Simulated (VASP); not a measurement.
# CaF2 (Fluorite): zone-centre modes, functional by functional, part 2 of 4

How much do the zone-centre frequencies of CaF2 (Fluorite) depend on the functional? The starting structure is a measured crystal structure from the Crystallography Open Database.

VASP 6.6.1.

### 2. Modes with LDA (continued)

Level of this step: LDA; plane waves and PAW (Ca_sv, F) (VASP).

OUTCAR, selected parts (step 2):

```text
ion  position               nearest neighbor table
   1  0.000  0.000  0.000-   2 2.31   2 2.31   2 2.31   2 2.31   3 2.31   3 2.31   3 2.31   3 2.31

  LATTYP: Found a face centered cubic cell.
 ALAT       =     5.3365686486

 Subroutine GETGRP returns: Found 48 space group operations
 (whereof 48 operations were pure point group operations)

The static configuration has the point symmetry O_h .

 Found     47 irreducible k-points:

   k-points           NKPTS =     47   k-points in BZ     NKDIM =     47   number of bands    NBANDS=     18

   dimension x,y,z NGX =    28 NGY =   28 NGZ =   28
   dimension x,y,z NGXF=    56 NGYF=   56 NGZF=   56

   ENCUT  =  520.0 eV  38.22 Ry    6.18 a.u.   7.02  7.02  7.02*2*pi/ulx,y,z

   NELECT =      24.0000    total number of electrons

 k-points in reciprocal lattice and weights: Automatic mesh
   0.00000000  0.00000000  0.00000000       0.001
   0.10000000  0.00000000  0.00000000       0.008
   0.20000000  0.00000000  0.00000000       0.008
   0.30000000  0.00000000  0.00000000       0.008
   0.40000000  0.00000000  0.00000000       0.008
   0.50000000  0.00000000  0.00000000       0.004
   0.10000000  0.10000000  0.00000000       0.006
   0.20000000  0.10000000  0.00000000       0.024
   0.30000000  0.10000000  0.00000000       0.024
[...]
-0.30000000  0.40000000  0.20000000       0.024
  -0.30000000  0.50000000  0.20000000       0.012

 average (electrostatic) potential at core
       1 -44.9549       2 -76.5026       3 -76.5026

  Total        0.0012212      0.0012212      0.0012212      0.0000000     -0.0000000      0.0000000
  in kB        0.0514946      0.0514946      0.0514946      0.0000000     -0.0000000      0.0000000
  external PRESSURE =       0.0514946 kB  Pullay stress =       0.0000000 kB

  energy-cutoff  :      520.00
  volume of cell :       37.99
      direct lattice vectors                 reciprocal lattice vectors
     0.000000000  2.668284324  2.668284324    -0.187386327  0.187386327  0.187386327
     2.668284324  0.000000000  2.668284324     0.187386327 -0.187386327  0.187386327
     2.668284324  2.668284324  0.000000000     0.187386327  0.187386327 -0.187386327

 POSITION                                       TOTAL-FORCE (eV/Angst)
 -----------------------------------------------------------------------------------
      0.00000      0.00000      0.00000         0.000000     -0.000000      0.000000
      4.00243      4.00243      4.00243         0.000000     -0.000000     -0.000000
      1.33414      1.33414      1.33414        -0.000000      0.000000      0.000000
 -----------------------------------------------------------------------------------
    total drift:                                0.000000      0.000000      0.000000

 MACROSCOPIC STATIC DIELECTRIC TENSOR (including local field effects in DFT)
 ------------------------------------------------------
           2.359037     0.000000     0.000000
           0.000000     2.359037     0.000000
           0.000000    -0.000000     2.359037
 ------------------------------------------------------

 PIEZOELECTRIC TENSOR (including local field effects)  for field in x, y, z        (C/m^2)
          XX          YY          ZZ          XY          YZ          ZX
  --------------------------------------------------------------------------------
  x     0.00000     0.00000     0.00000     0.00000     0.00000     0.00000
  y     0.00000     0.00000     0.00000     0.00000     0.00000     0.00000
  z     0.00000     0.00000     0.00000     0.00000     0.00000     0.00000

 BORN EFFECTIVE CHARGES (including local field effects) (in |e|, cummulative output)
 ---------------------------------------------------------------------------------
 ion    1
    1     2.37648     0.00000     0.00000
    2     0.00000     2.37648     0.00000
    3     0.00000     0.00000     2.37648
 ion    2
    1    -1.18824     0.00000     0.00000
    2     0.00000    -1.18824     0.00000
    3     0.00000     0.00000    -1.18824
 ion    3
    1    -1.18824     0.00000     0.00000
    2     0.00000    -1.18824     0.00000
    3     0.00000     0.00000    -1.18824

 Eigenvectors and eigenvalues of the dynamical matrix
 ----------------------------------------------------

   1 f  =   10.185918 THz    64.000011 2PiTHz  339.765657 cm-1    42.125554 meV
             X         Y         Z           dx          dy          dz
      0.000000  0.000000  0.000000     0.000000   -0.000000   -0.000000
      4.002426  4.002426  4.002426    -0.563077   -0.173099    0.391128
      1.334142  1.334142  1.334142     0.563077    0.173099   -0.391128

   2 f  =   10.185918 THz    64.000011 2PiTHz  339.765657 cm-1    42.125554 meV
             X         Y         Z           dx          dy          dz
      0.000000  0.000000  0.000000     0.000000   -0.000000    0.000000
      4.002426  4.002426  4.002426     0.194092   -0.679612   -0.021353
      1.334142  1.334142  1.334142    -0.194092    0.679612    0.021353

   3 f  =   10.185918 THz    64.000011 2PiTHz  339.765657 cm-1    42.125554 meV
             X         Y         Z           dx          dy          dz
      0.000000  0.000000  0.000000     0.000000   -0.000000   -0.000000
      4.002426  4.002426  4.002426    -0.381147   -0.090356   -0.588696
      1.334142  1.334142  1.334142     0.381147    0.090356    0.588696

   4 f  =    8.461611 THz    53.165870 2PiTHz  282.248960 cm-1    34.994395 meV
             X         Y         Z           dx          dy          dz
      0.000000  0.000000  0.000000    -0.300949   -0.039741   -0.628521
      4.002426  4.002426  4.002426     0.218328    0.028831    0.455969
      1.334142  1.334142  1.334142     0.218328    0.028831    0.455969

   5 f  =    8.461611 THz    53.165870 2PiTHz  282.248960 cm-1    34.994395 meV
             X         Y         Z           dx          dy          dz
      0.000000  0.000000  0.000000    -0.628051   -0.032587    0.302785
      4.002426  4.002426  4.002426     0.455628    0.023641   -0.219659
      1.334142  1.334142  1.334142     0.455628    0.023641   -0.219659

   6 f  =    8.461611 THz    53.165870 2PiTHz  282.248960 cm-1    34.994395 meV
             X         Y         Z           dx          dy          dz
      0.000000  0.000000  0.000000     0.046583   -0.696094    0.021709
      4.002426  4.002426  4.002426    -0.033794    0.504991   -0.015749
      1.334142  1.334142  1.334142    -0.033794    0.504991   -0.015749

   7 f/i=    0.004415 THz     0.027738 2PiTHz    0.147254 cm-1     0.018257 meV
             X         Y         Z           dx          dy          dz
      0.000000  0.000000  0.000000     0.094930    0.001868   -0.709786
      4.002426  4.002426  4.002426     0.065427    0.001288   -0.489195
      1.334142  1.334142  1.334142     0.065427    0.001288   -0.489195

   8 f/i=    0.004415 THz     0.027738 2PiTHz    0.147254 cm-1     0.018257 meV
             X         Y         Z           dx          dy          dz
      0.000000  0.000000  0.000000    -0.330714   -0.633509   -0.045899
      4.002426  4.002426  4.002426    -0.227932   -0.436624   -0.031634
      1.334142  1.334142  1.334142    -0.227932   -0.436624   -0.031634

   9 f/i=    0.004415 THz     0.027738 2PiTHz    0.147254 cm-1     0.018257 meV
             X         Y         Z           dx          dy          dz
      0.000000  0.000000  0.000000    -0.628036    0.333878   -0.083117
      4.002426  4.002426  4.002426    -0.432851    0.230114   -0.057286
      1.334142  1.334142  1.334142    -0.432851    0.230114   -0.057286

 MACROSCOPIC STATIC DIELECTRIC TENSOR IONIC CONTRIBUTION
 ------------------------------------------------------
           4.705471    -0.000000     0.000000
          -0.000000     4.705471     0.000000
           0.000000     0.000000     4.705471
 ------------------------------------------------------

 ELASTIC MODULI CONTR FROM IONIC RELAXATION (kBar)
 Direction    XX          YY          ZZ          XY          YZ          ZX
 --------------------------------------------------------------------------------
 XX          -0.0000     -0.0000     -0.0000      0.0000      0.0000      0.0000
 YY          -0.0000     -0.0000     -0.0000      0.0000      0.0000      0.0000
 ZZ          -0.0000     -0.0000     -0.0000      0.0000      0.0000      0.0000
 XY           0.0000      0.0000      0.0000   -133.8010     -0.0000     -0.0000
 YZ           0.0000      0.0000      0.0000     -0.0000   -133.8010     -0.0000
 ZX           0.0000      0.0000      0.0000     -0.0000     -0.0000   -133.8010
 --------------------------------------------------------------------------------

 PIEZOELECTRIC TENSOR IONIC CONTR  for field in x, y, z        (C/m^2)
          XX          YY          ZZ          XY          YZ          ZX
  --------------------------------------------------------------------------------
  x     0.00000    -0.00000     0.00000     0.00000     0.00000    -0.00000
  y     0.00000    -0.00000    -0.00000     0.00000     0.00000    -0.00000
  z     0.00000     0.00000     0.00000    -0.00000    -0.00000    -0.00000
```

Energies printed during the response cycles are not total energies of the cell.

LDA: the zone-centre modes are T2g 339.8, T1u 282.2 cm⁻¹.

### 3. Modes with LDA at the measured cell

A relaxation of the atoms in the fixed cell, not shown, had nothing to move.

File INCAR:

```
SYSTEM = CaF2
PREC = Accurate
ENCUT = 520
EDIFF = 1E-08
NELM = 100
ISMEAR = 0
SIGMA = 0.03
LREAL = .FALSE.
ALGO = Normal
GGA = CA
NBANDS = 18
LORBIT = 11
LWAVE = .FALSE.
LCHARG = .FALSE.
KPAR = 8
IBRION = 8
LEPSILON = .TRUE.
LPEAD = .TRUE.
ISIF = 2
```

File POSCAR:

```
CaF2
1.0
    0.0000000000      2.7310000000      2.7310000000
    2.7310000000      0.0000000000      2.7310000000
    2.7310000000      2.7310000000      0.0000000000
Ca F
1 2
Direct
    0.0000000000      0.0000000000      0.0000000000
    0.7500000000      0.7500000000      0.7500000000
    0.2500000000      0.2500000000      0.2500000000
```

File KPOINTS:

```
Automatic mesh
0
Gamma
10 10 10
0 0 0
```

PAW data sets: Ca_sv and F (LDA family, release 64).

Run with:

```console
$ mpirun -np 8 vasp_std
```

What it wrote:

```text
[banner, memory and clock lines left out]
running    8 mpi-ranks, on    1 nodes
[...]
[... a notice as in an earlier step ...]

 LDA part: xc-table for (Slater(with rela. corr.)+CA(PZ))
 , standard interpolation
 POSCAR, INCAR and KPOINTS ok, starting setup
[...]
entering main loop
       N       E                     dE             d eps       ncg     rms          rms(c)
DAV:   1     0.214307956928E+03    0.21431E+03   -0.13820E+04  1692   0.136E+03
DAV:   2    -0.931614347741E+01   -0.22362E+03   -0.21872E+03  2078   0.361E+02
DAV:   3    -0.198786394319E+02   -0.10562E+02   -0.10524E+02  1910   0.839E+01
DAV:   4    -0.202370182970E+02   -0.35838E+00   -0.35803E+00  2778   0.121E+01
[...]
DAV:  13    -0.189577630277E+02   -0.43838E-07   -0.13167E-06  1856   0.109E-02    0.251E-03
DAV:  14    -0.189577629224E+02    0.10532E-06   -0.54922E-07  1870   0.545E-03    0.177E-04
DAV:  15    -0.189577629239E+02   -0.15198E-08   -0.11967E-08  1340   0.116E-03
   1 F= -.18957763E+02 E0= -.18957763E+02  d E =-.106884E-18
[...]
RMM:  21    -0.407221417518E+00    0.23439E-09   -0.90607E-08  8127   0.206E-04    0.632E-06
 first order change of Fermi-energy   0.12255E-03
 force on displaced ion       1 direction 1 :  -3.886   0.000   0.000
 Born effective charge ion    1 direction 1 :   2.360   0.000   0.000
 Linear response progress:
  Degree of freedom:   2/  2
       N       E                     dE             d eps       ncg     rms          rms(c)
RMM:   1    -0.534368874868E+00   -0.53437E+00    0.50661E-01 12008   0.446E+00
RMM:   2    -0.523019948423E+00    0.11349E-01   -0.16415E-02 10259   0.948E-01    0.842E-02
RMM:   3    -0.524270195426E+00   -0.12502E-02   -0.13627E-03 12478   0.200E-01    0.443E-02
RMM:   4    -0.525864014362E+00   -0.15938E-02   -0.59987E-04 12167   0.128E-01    0.993E-03
[...]
RMM:  14    -0.525954265129E+00   -0.50124E-07   -0.38018E-08 16153   0.449E-05    0.499E-06
RMM:  15    -0.525954293552E+00   -0.28423E-07   -0.14742E-08 15953   0.233E-05    0.135E-06
RMM:  16    -0.525954289714E+00    0.38380E-08    0.78615E-09 15791   0.120E-05    0.142E-06
 first order change of Fermi-energy  -0.95873E-03
 force on displaced ion       2 direction 1 :  -4.147  -0.000  -0.000
 Born effective charge ion    2 direction 1 :  -1.180   0.000   0.000
 Born effective charges drift removed
 Linear response finished
```

Wall time 2.5 min (8 MPI ranks of AMD EPYC 7R43, shared host); peak memory 4.5 GiB; 20 min of CPU time.

From OUTCAR (step 3):

```text
  Total       -1.5419206     -1.5419206     -1.5419206      0.0000000      0.0000000      0.0000000
  in kB      -60.6425561    -60.6425561    -60.6425561      0.0000000      0.0000000      0.0000000
  external PRESSURE =     -60.6425561 kB  Pullay stress =       0.0000000 kB

 POSITION                                       TOTAL-FORCE (eV/Angst)
 -----------------------------------------------------------------------------------
      0.00000      0.00000      0.00000        -0.000000     -0.000000     -0.000000
      4.09650      4.09650      4.09650         0.000000      0.000000      0.000000
      1.36550      1.36550      1.36550         0.000000     -0.000000     -0.000000
 -----------------------------------------------------------------------------------
    total drift:                                0.000000     -0.000000      0.000000

 MACROSCOPIC STATIC DIELECTRIC TENSOR (including local field effects in DFT)
 ------------------------------------------------------
           2.313228    -0.000000     0.000000
           0.000000     2.313228     0.000000
           0.000000    -0.000000     2.313228
 ------------------------------------------------------

 MACROSCOPIC STATIC DIELECTRIC TENSOR IONIC CONTRIBUTION
 ------------------------------------------------------
           6.380260     0.000000     0.000000
           0.000000     6.380260     0.000000
           0.000000     0.000000     6.380260
 ------------------------------------------------------

[... 1 part as in an earlier step ...]

[... 1 further part left out ...]
```

With LDA at the measured cell the modes are T2g 301.7, T1u 232.5 cm⁻¹; the largest shift is -49.7 cm⁻¹, in T1u, from LDA.

### 4. Modes with PBEsol

PBEsol restores the gradient expansion of exchange and is tuned for the cells of solids. The cell comes from a relaxation at this level, not shown (39.95 Å³).

Edit INCAR of step 3 so:

```diff
@@ -9,3 +9,3 @@
 ALGO = Normal
-GGA = CA
+GGA = PS
 NBANDS = 18
```

File POSCAR:

```
CaF2
1.0
    0.0000000000      2.7132773549      2.7132773549
    2.7132773549      0.0000000000      2.7132773549
    2.7132773549      2.7132773549      0.0000000000
Ca F
1 2
Direct
    0.0000000000      0.0000000000      0.0000000000
    0.7500000000      0.7500000000      0.7500000000
    0.2500000000      0.2500000000      0.2500000000
```

KPOINTS is that of step 3.

PAW data sets: Ca_sv and F (PBE family, release 64).

Run with:

```console
$ mpirun -np 8 vasp_std
```

What it wrote:

```text
[banner, memory and clock lines left out]
running    8 mpi-ranks, on    1 nodes
[...]
[... a notice as in an earlier step ...]

|                                                                             |
|               ----> ADVICE to this user running VASP <----                  |
|                                                                             |
|     You enforced a specific xc type in the INCAR file but a different       |
|     [... a line on the potential file left out ...]
|     I HOPE YOU KNOW WHAT YOU ARE DOING!                                     |
|                                                                             |

 LDA part: xc-table for (Slater+PW92), standard interpolation
 POSCAR, INCAR and KPOINTS ok, starting setup
[...]
entering main loop
       N       E                     dE             d eps       ncg     rms          rms(c)
DAV:   1     0.214056680329E+03    0.21406E+03   -0.13713E+04  1692   0.135E+03
DAV:   2    -0.818454311771E+01   -0.22224E+03   -0.21667E+03  2096   0.359E+02
[...]
RMM:  27    -0.410242367327E+00   -0.68052E-08   -0.48148E-08  6175   0.859E-05    0.702E-06
 first order change of Fermi-energy   0.30486E-04
 force on displaced ion       1 direction 1 :  -4.634   0.000   0.000
 Born effective charge ion    1 direction 1 :   2.370   0.000   0.000
 Linear response progress:
  Degree of freedom:   2/  2
       N       E                     dE             d eps       ncg     rms          rms(c)
RMM:   1    -0.541273280909E+00   -0.54127E+00    0.52147E-01 12107   0.447E+00
RMM:   2    -0.529834090881E+00    0.11439E-01   -0.16057E-02 10268   0.945E-01    0.835E-02
RMM:   3    -0.531205269455E+00   -0.13712E-02   -0.13786E-03 12562   0.202E-01    0.457E-02
RMM:   4    -0.532974677938E+00   -0.17694E-02   -0.58387E-04 12215   0.129E-01    0.113E-02
[...]
RMM:  14    -0.533084353669E+00   -0.30630E-07    0.17092E-08 16348   0.497E-05    0.546E-06
RMM:  15    -0.533084394997E+00   -0.41328E-07    0.90198E-09 15835   0.259E-05    0.150E-06
RMM:  16    -0.533084394749E+00    0.24808E-09    0.22444E-08 16062   0.137E-05    0.133E-06
 first order change of Fermi-energy   0.46502E-04
 force on displaced ion       2 direction 1 :  -4.712   0.000   0.000
 Born effective charge ion    2 direction 1 :  -1.185   0.000   0.000
 Born effective charges drift removed
 Linear response finished
```

Run time: 3.1 min. Hardware: 8 MPI ranks; peak memory 4.7 GiB.

OUTCAR, selected parts (step 4):

```text
  Total        0.0006728      0.0006728      0.0006728      0.0000000      0.0000000      0.0000000
  in kB        0.0269835      0.0269835      0.0269835      0.0000000      0.0000000      0.0000000
  external PRESSURE =       0.0269835 kB  Pullay stress =       0.0000000 kB

 POSITION                                       TOTAL-FORCE (eV/Angst)
 -----------------------------------------------------------------------------------
      0.00000      0.00000      0.00000         0.000000     -0.000000      0.000000
      4.06992      4.06992      4.06992         0.000000      0.000000      0.000000
      1.35664      1.35664      1.35664        -0.000000      0.000000     -0.000000
 -----------------------------------------------------------------------------------
    total drift:                                0.000000     -0.000000      0.000000

 MACROSCOPIC STATIC DIELECTRIC TENSOR (including local field effects in DFT)
 ------------------------------------------------------
           2.312105    -0.000000     0.000000
          -0.000000     2.312105     0.000000
           0.000000    -0.000000     2.312105
 ------------------------------------------------------

 MACROSCOPIC STATIC DIELECTRIC TENSOR IONIC CONTRIBUTION
 ------------------------------------------------------
           5.503841     0.000000     0.000000
           0.000000     5.503841    -0.000000
           0.000000    -0.000000     5.503841
 ------------------------------------------------------

[... 1 part as in an earlier step ...]

[... 1 further part left out ...]
```

With PBEsol the modes are T2g 319.3, T1u 253.8 cm⁻¹; the largest shift is -28.4 cm⁻¹, in T1u, from LDA.

(Part 2 of 4 ends here.)

[Lines on the potential files, build, host, timing and source positions are cut from VASP's logs without a mark.]

[Logs are printed without paths, hosts, clocks, repeated set-up lines and the standing remarks that a program may print on its own settings, such as how far it seeks lower states.]

[Hosts, paths, dates, database ids (printed as entryN), source tags and the programs' standing remarks are cut or masked in the printed files.]
